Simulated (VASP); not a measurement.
# Rb2AgBiI6 (Fm-3m) in VASP: vibrations by perturbation theory with PBEsol

Aim: the vibrations by perturbation theory of Rb2AgBiI6 with PBEsol.

Everything below comes from runs of VASP 6.6.1. Logs are shortened: lines on timing, memory, paths and dates and some standing lists are left out, and cuts for length are marked.

## Step 1: The cell of the first run

It takes space group Fm-3m (No. 225, cubic). The conventional cell has a = 11.905 Å, b = 11.905 Å, c = 11.905 Å, α = 90.00°, β = 90.00°, γ = 90.00°. Rb (site symmetry -43m) has 12 I at 4.21 Å and 4 Bi at 5.15 Å and 4 Ag at 5.15 Å within 5.5 Å. Ag (site symmetry m-3m) has 6 I at 2.91 Å within 3.8 Å. Bi (site symmetry m-3m) has 6 I at 3.04 Å within 4.0 Å. Within 3.8 Å of I (site symmetry 4mm) lie 1 Ag at 2.91 Å and 1 Bi at 3.04 Å.

## Step 2: Vibrations by perturbation theory, PBEsol

File INCAR:

```
PREC = Accurate ; ENCUT = 520
EDIFF = 1E-8 ; ISMEAR = 0
SIGMA = 0.05 ; LREAL = F
LASPH = T ; NELM = 60
ALGO = Normal ; ISIF = 2
LWAVE = F ; LCHARG = F
GGA = PS ; NBANDS = 54
IBRION = 8 ; NSW = 1
KPAR = 4
```

File KPOINTS:

```
regular mesh
0
Gamma
  4 4 4
```

File POSCAR:

```
Rb2AgBiI6
1.0
    0.0000000000      5.9524590980      5.9524590980
    5.9524590980      0.0000000000      5.9524590980
    5.9524590980      5.9524590980      0.0000000000
Rb Ag Bi I
2 1 1 6
Direct
    0.7500000000      0.7500000000      0.7500000000
    0.2500000000      0.2500000000      0.2500000000
    0.5000000000      0.5000000000      0.5000000000
    0.0000000000      0.0000000000      0.0000000000
    0.7444290488      0.2555709512      0.2555709512
    0.2555709512      0.2555709512      0.7444290488
    0.2555709512      0.7444290488      0.7444290488
    0.2555709512      0.7444290488      0.2555709512
    0.7444290488      0.2555709512      0.7444290488
    0.7444290488      0.7444290488      0.2555709512
```

Potentials or basis: VASP PAW PBE potentials, release 64 (Rb_sv, Ag, Bi_d, I).

Command:

```
> cat potpaw_PBE.64/Rb_sv/POTCAR potpaw_PBE.64/Ag/POTCAR potpaw_PBE.64/Bi_d/POTCAR potpaw_PBE.64/I/POTCAR > POTCAR
> mpirun -np 4 vasp_std > vasp.out
```

OUTCAR:

```text
PREC = Accurate
   ENCUT = 520
   EDIFF = 1E-8
   ISMEAR = 0
   LREAL = F
   LASPH = T
   NELM = 60
   ISIF = 2
   GGA = PS
   IBRION = 8
   NSW = 1

 ion  position               nearest neighbor table
   1  0.750  0.750  0.750-   6 4.21   7 4.21   8 4.21   5 4.21   6 4.21   9 4.21   5 4.21   8 4.21
                            10 4.21   7 4.21   9 4.21  10 4.21
   2  0.250  0.250  0.250-   5 4.21   6 4.21   8 4.21   6 4.21   7 4.21   9 4.21   7 4.21   8 4.21
                            10 4.21   5 4.21   9 4.21  10 4.21
   3  0.500  0.500  0.500-   5 2.91   6 2.91   7 2.91   8 2.91   9 2.91  10 2.91
   4  0.000  0.000  0.000-   5 3.04   6 3.04   7 3.04   8 3.04   9 3.04  10 3.04
   5  0.744  0.256  0.256-   3 2.91   4 3.04   2 4.21   2 4.21   1 4.21   1 4.21
   6  0.256  0.256  0.744-   3 2.91   4 3.04   2 4.21   2 4.21   1 4.21   1 4.21
   7  0.256  0.744  0.744-   3 2.91   4 3.04   1 4.21   2 4.21   2 4.21   1 4.21
   8  0.256  0.744  0.256-   3 2.91   4 3.04   2 4.21   2 4.21   1 4.21   1 4.21
   9  0.744  0.256  0.744-   3 2.91   4 3.04   1 4.21   2 4.21   2 4.21   1 4.21
  10  0.744  0.744  0.256-   3 2.91   4 3.04   1 4.21   2 4.21   2 4.21   1 4.21

  LATTYP: Found a face centered cubic cell.
 ALAT       =    11.9049181960

  Lattice vectors:

 A1 = (   0.0000000000,   5.9524590980,   5.9524590980)
 A2 = (   5.9524590980,   0.0000000000,   5.9524590980)
 A3 = (   5.9524590980,   5.9524590980,   0.0000000000)

[... 718 lines left out ...]
               1X          1Y          1Z          2X          2Y          2Z          3X          3Y          3Z          4X          4Y          4Z          5X          5Y          5Z          6X          6Y          6Z          7X          7Y          7Z          8X          8Y          8Z          9X          9Y          9Z         10X         10Y         10Z
  1X     0.002525   -0.000000    0.000000    0.022353    0.000000    0.000000    0.010656   -0.000000    0.000000    0.036341    0.000000    0.000000    0.017103    0.000000    0.000000   -0.026520    0.057299    0.000000    0.017103    0.000000    0.000000   -0.026520    0.000000    0.057299   -0.026520   -0.000000   -0.057299   -0.026520   -0.057299    0.000000
  1Y     0.000000    0.002525   -0.000000    0.000000    0.022353    0.000000    0.000000    0.010656   -0.000000   -0.000000    0.036341   -0.000000   -0.000000   -0.026520    0.057299    0.057299   -0.026520    0.000000   -0.000000   -0.026520   -0.057299    0.000000    0.017103    0.000000    0.000000    0.017103    0.000000   -0.057299   -0.026520    0.000000
  1Z     0.000000    0.000000    0.002525    0.000000    0.000000    0.022353    0.000000    0.000000    0.010656   -0.000000   -0.000000    0.036341    0.000000    0.057299   -0.026520    0.000000    0.000000    0.017103   -0.000000   -0.057299   -0.026520    0.057299    0.000000   -0.026520   -0.057299   -0.000000   -0.026520    0.000000    0.000000    0.017103
  2X     0.022353    0.000000    0.000000    0.002525   -0.000000    0.000000    0.010656   -0.000000    0.000000    0.036341    0.000000    0.000000    0.017103    0.000000    0.000000   -0.026520   -0.057299    0.000000    0.017103    0.000000    0.000000   -0.026520   -0.000000   -0.057299   -0.026520    0.000000    0.057299   -0.026520    0.057299    0.000000
  2Y     0.000000    0.022353    0.000000    0.000000    0.002525   -0.000000    0.000000    0.010656   -0.000000   -0.000000    0.036341   -0.000000   -0.000000   -0.026520   -0.057299   -0.057299   -0.026520    0.000000   -0.000000   -0.026520    0.057299    0.000000    0.017103    0.000000    0.000000    0.017103    0.000000    0.057299   -0.026520    0.000000
  2Z     0.000000    0.000000    0.022353    0.000000    0.000000    0.002525    0.000000    0.000000    0.010656   -0.000000   -0.000000    0.036341   -0.000000   -0.057299   -0.026520    0.000000    0.000000    0.017103    0.000000    0.057299   -0.026520   -0.057299   -0.000000   -0.026520    0.057299    0.000000   -0.026520    0.000000    0.000000    0.017103
  3X     0.011388    0.000000    0.000000    0.011388    0.000000    0.000000   -2.497710    0.000000    0.000000    1.175847   -0.000000   -0.000000    0.905112   -0.000000   -0.000000   -0.127784   -0.000000    0.000000    0.905112   -0.000000   -0.000000   -0.127784    0.000000    0.000000   -0.127784    0.000000    0.000000   -0.127784   -0.000000    0.000000
  3Y     0.000000    0.011388   -0.000000    0.000000    0.011388   -0.000000    0.000000   -2.497710    0.000000   -0.000000    1.175847    0.000000    0.000000   -0.127784    0.000000   -0.000000   -0.127784    0.000000    0.000000   -0.127784    0.000000   -0.000000    0.905112    0.000000   -0.000000    0.905112    0.000000   -0.000000   -0.127784    0.000000
  3Z    -0.000000   -0.000000    0.011388   -0.000000   -0.000000    0.011388    0.000000    0.000000   -2.497710   -0.000000    0.000000    1.175847    0.000000    0.000000   -0.127784   -0.000000    0.000000    0.905112    0.000000    0.000000   -0.127784    0.000000    0.000000   -0.127784    0.000000    0.000000   -0.127784   -0.000000    0.000000    0.905112
  4X     0.040654   -0.000000    0.000000    0.040654    0.000000    0.000000    1.185526   -0.000000   -0.000000   -5.951224    0.000000    0.000000    2.319716    0.000000    0.000000    0.011239    0.000000    0.000000    2.319716    0.000000    0.000000    0.011239    0.000000   -0.000000    0.011239    0.000000   -0.000000    0.011239    0.000000    0.000000
  4Y     0.000000    0.040654    0.000000   -0.000000    0.040654    0.000000   -0.000000    1.185526    0.000000    0.000000   -5.951224    0.000000    0.000000    0.011239   -0.000000    0.000000    0.011239    0.000000    0.000000    0.011239   -0.000000    0.000000    2.319716    0.000000    0.000000    2.319716    0.000000    0.000000    0.011239    0.000000
  4Z     0.000000    0.000000    0.040654    0.000000   -0.000000    0.040654   -0.000000    0.000000    1.185526    0.000000    0.000000   -5.951224    0.000000    0.000000    0.011239    0.000000    0.000000    2.319716    0.000000    0.000000    0.011239    0.000000    0.000000    0.011239    0.000000    0.000000    0.011239    0.000000    0.000000    2.319716
  5X     0.017272    0.000000    0.000000    0.017272    0.000000    0.000000    0.906034    0.000000    0.000000    2.314398    0.000000    0.000000   -5.193781    0.000000    0.000000    0.263402    0.000000   -0.590198    0.885195    0.000000    0.000000    0.263402   -0.590198    0.000000    0.263402    0.590198    0.000000    0.263402    0.000000    0.590198
  5Y     0.000000   -0.026112    0.057373    0.000000   -0.026112   -0.057373    0.000000   -0.129975    0.000000   -0.000000    0.005568    0.000000   -0.000000   -0.272095    0.000000    0.000000   -0.043752    0.000000    0.000000    0.007776    0.000000   -0.328594    0.264227    0.000000    0.328594    0.264227    0.000000   -0.000000   -0.043752   -0.000000
  5Z     0.000000    0.057373   -0.026112    0.000000   -0.057373   -0.026112   -0.000000    0.000000   -0.129975    0.000000   -0.000000    0.005568    0.000000    0.000000   -0.272095   -0.328594    0.000000    0.264227    0.000000    0.000000    0.007776    0.000000   -0.000000   -0.043752    0.000000    0.000000   -0.043752    0.328594    0.000000    0.264227
  6X    -0.026112    0.057373    0.000000   -0.026112   -0.057373    0.000000   -0.129975    0.000000   -0.000000    0.005568    0.000000   -0.000000    0.264227    0.000000   -0.328594   -0.272095    0.000000    0.000000    0.264227    0.000000    0.328594   -0.043752   -0.000000    0.000000   -0.043752    0.000000    0.000000    0.007776    0.000000    0.000000
  6Y     0.057373   -0.026112    0.000000   -0.057373   -0.026112    0.000000    0.000000   -0.129975   -0.000000    0.000000    0.005568    0.000000   -0.000000   -0.043752   -0.000000    0.000000   -0.272095    0.000000    0.000000   -0.043752    0.000000    0.000000    0.264227   -0.328594    0.000000    0.264227    0.328594   -0.000000    0.007776    0.000000
  6Z     0.000000    0.000000    0.017272    0.000000   -0.000000    0.017272    0.000000    0.000000    0.906034    0.000000    0.000000    2.314398   -0.590198    0.000000    0.263402    0.000000    0.000000   -5.193781    0.590198    0.000000    0.263402    0.000000   -0.590198    0.263402    0.000000    0.590198    0.263402    0.000000    0.000000    0.885195
  7X     0.017272    0.000000    0.000000    0.017272    0.000000    0.000000    0.906034    0.000000    0.000000    2.314398    0.000000    0.000000    0.885195    0.000000    0.000000    0.263402    0.000000    0.590198   -5.193781    0.000000    0.000000    0.263402    0.590198    0.000000    0.263402   -0.590198    0.000000    0.263402    0.000000   -0.590198
  7Y     0.000000   -0.026112   -0.057373    0.000000   -0.026112    0.057373    0.000000   -0.129975    0.000000   -0.000000    0.005568    0.000000    0.000000    0.007776    0.000000   -0.000000   -0.043752   -0.000000   -0.000000   -0.272095    0.000000    0.328594    0.264227    0.000000   -0.328594    0.264227    0.000000    0.000000   -0.043752    0.000000
  7Z     0.000000   -0.057373   -0.026112    0.000000    0.057373   -0.026112   -0.000000    0.000000   -0.129975    0.000000   -0.000000    0.005568    0.000000    0.000000    0.007776    0.328594    0.000000    0.264227    0.000000    0.000000   -0.272095    0.000000    0.000000   -0.043752    0.000000   -0.000000   -0.043752   -0.328594    0.000000    0.264227
  8X    -0.026112    0.000000    0.057373   -0.026112    0.000000   -0.057373   -0.129975   -0.000000    0.000000    0.005568    0.000000   -0.000000    0.264227   -0.328594    0.000000   -0.043752    0.000000    0.000000    0.264227    0.328594    0.000000   -0.272095    0.000000    0.000000    0.007776   -0.000000   -0.000000   -0.043752   -0.000000   -0.000000
  8Y    -0.000000    0.017272    0.000000   -0.000000    0.017272    0.000000    0.000000    0.906034    0.000000    0.000000    2.314398    0.000000   -0.590198    0.263402    0.000000    0.000000    0.263402   -0.590198    0.590198    0.263402    0.000000    0.000000   -5.193781    0.000000    0.000000    0.885195    0.000000    0.000000    0.263402    0.590198
  8Z     0.057373    0.000000   -0.026112   -0.057373    0.000000   -0.026112    0.000000    0.000000   -0.129975    0.000000   -0.000000    0.005568   -0.000000   -0.000000   -0.043752    0.000000   -0.328594    0.264227    0.000000    0.000000   -0.043752    0.000000   -0.000000   -0.272095    0.000000    0.000000    0.007776    0.000000    0.328594    0.264227
  9X    -0.026112    0.000000   -0.057373   -0.026112    0.000000    0.057373   -0.129975   -0.000000    0.000000    0.005568    0.000000   -0.000000    0.264227    0.328594    0.000000   -0.043752   -0.000000   -0.000000    0.264227   -0.328594    0.000000    0.007776   -0.000000   -0.000000   -0.272095    0.000000    0.000000   -0.043752    0.000000    0.000000
  9Y    -0.000000    0.017272    0.000000   -0.000000    0.017272    0.000000    0.000000    0.906034    0.000000    0.000000    2.314398    0.000000    0.590198    0.263402    0.000000    0.000000    0.263402    0.590198   -0.590198    0.263402    0.000000    0.000000    0.885195    0.000000    0.000000   -5.193781    0.000000    0.000000    0.263402   -0.590198
  9Z    -0.057373    0.000000   -0.026112    0.057373    0.000000   -0.026112    0.000000    0.000000   -0.129975    0.000000   -0.000000    0.005568    0.000000    0.000000   -0.043752    0.000000    0.328594    0.264227   -0.000000   -0.000000   -0.043752    0.000000    0.000000    0.007776    0.000000   -0.000000   -0.272095    0.000000   -0.328594    0.264227
 10X    -0.026112   -0.057373    0.000000   -0.026112    0.057373    0.000000   -0.129975    0.000000   -0.000000    0.005568    0.000000   -0.000000    0.264227    0.000000    0.328594    0.007776    0.000000    0.000000    0.264227    0.000000   -0.328594   -0.043752    0.000000    0.000000   -0.043752   -0.000000    0.000000   -0.272095    0.000000    0.000000
 10Y    -0.057373   -0.026112    0.000000    0.057373   -0.026112    0.000000    0.000000   -0.129975   -0.000000    0.000000    0.005568    0.000000    0.000000   -0.043752    0.000000   -0.000000    0.007776    0.000000   -0.000000   -0.043752   -0.000000    0.000000    0.264227    0.328594    0.000000    0.264227   -0.328594    0.000000   -0.272095    0.000000
 10Z     0.000000   -0.000000    0.017272    0.000000    0.000000    0.017272    0.000000    0.000000    0.906034    0.000000    0.000000    2.314398    0.590198    0.000000    0.263402    0.000000    0.000000    0.885195   -0.590198    0.000000    0.263402    0.000000    0.590198    0.263402    0.000000   -0.590198    0.263402    0.000000    0.000000   -5.193781

 Eigenvectors and eigenvalues of the dynamical matrix
   1 f  =    4.031609 THz    25.331345 2PiTHz  134.479991 cm-1    16.673386 meV
   2 f  =    3.577528 THz    22.478271 2PiTHz  119.333486 cm-1    14.795460 meV
   3 f  =    3.577528 THz    22.478271 2PiTHz  119.333486 cm-1    14.795460 meV
   4 f  =    3.577528 THz    22.478271 2PiTHz  119.333486 cm-1    14.795460 meV
   5 f  =    3.071483 THz    19.298698 2PiTHz  102.453652 cm-1    12.702628 meV
   6 f  =    3.071483 THz    19.298698 2PiTHz  102.453652 cm-1    12.702628 meV
[... 13 lines left out ...]
  20 f  =    0.001868 THz     0.011739 2PiTHz    0.062320 cm-1     0.007727 meV
  21 f  =    0.001868 THz     0.011739 2PiTHz    0.062320 cm-1     0.007727 meV
  22 f/i=    0.150222 THz     0.943871 2PiTHz    5.010856 cm-1     0.621267 meV
  23 f/i=    0.150222 THz     0.943871 2PiTHz    5.010856 cm-1     0.621267 meV
  24 f/i=    0.150222 THz     0.943871 2PiTHz    5.010856 cm-1     0.621267 meV
  25 f/i=    0.351163 THz     2.206425 2PiTHz   11.713550 cm-1     1.452294 meV
  26 f/i=    0.351163 THz     2.206425 2PiTHz   11.713550 cm-1     1.452294 meV
  27 f/i=    0.351163 THz     2.206425 2PiTHz   11.713550 cm-1     1.452294 meV
  28 f/i=    0.852445 THz     5.356069 2PiTHz   28.434501 cm-1     3.525427 meV
  29 f/i=    0.852445 THz     5.356069 2PiTHz   28.434501 cm-1     3.525427 meV
  30 f/i=    0.852445 THz     5.356069 2PiTHz   28.434501 cm-1     3.525427 meV

 ELASTIC MODULI CONTR FROM IONIC RELAXATION (kBar)
 Direction    XX          YY          ZZ          XY          YZ          ZX
 --------------------------------------------------------------------------------
 XX         -93.5965     35.5263     35.5263      0.0000      0.0000     -0.0000
 YY          35.5263    -93.5965     35.5263     -0.0000     -0.0000      0.0000
 ZZ          35.5263     35.5263    -93.5965      0.0000     -0.0000      0.0000
 XY           0.0000     -0.0000      0.0000     -0.9905      0.0000     -0.0000
 YZ           0.0000     -0.0000     -0.0000      0.0000     -0.9905      0.0000
 ZX          -0.0000      0.0000      0.0000     -0.0000      0.0000     -0.9905
 --------------------------------------------------------------------------------
```

It took 27 min on 4 MPI ranks of Intel Xeon 6975P-C (Granite Rapids), shared host; peak memory 1.7 GiB.

What came out:

```
Highest phonon frequency at Γ, LO-TO splitting left out : 134 cm⁻¹
Most unstable mode                                      : 28i cm⁻¹
```

Phonon frequencies in cm⁻¹ (negative: imaginary):
| q point | frequencies |
| --- | --- |
| (0.000, 0.000, 0.000) | -28 -28 -28 -12 -12 -12 -5 -5 -5 0 0 0 19 19 19 35 35 35 46 46 46 93 93 93 102 102 119 119 119 134 |

Caveat: some modes are imaginary; spin-orbit coupling is left out, which moves the levels of the heavy elements.
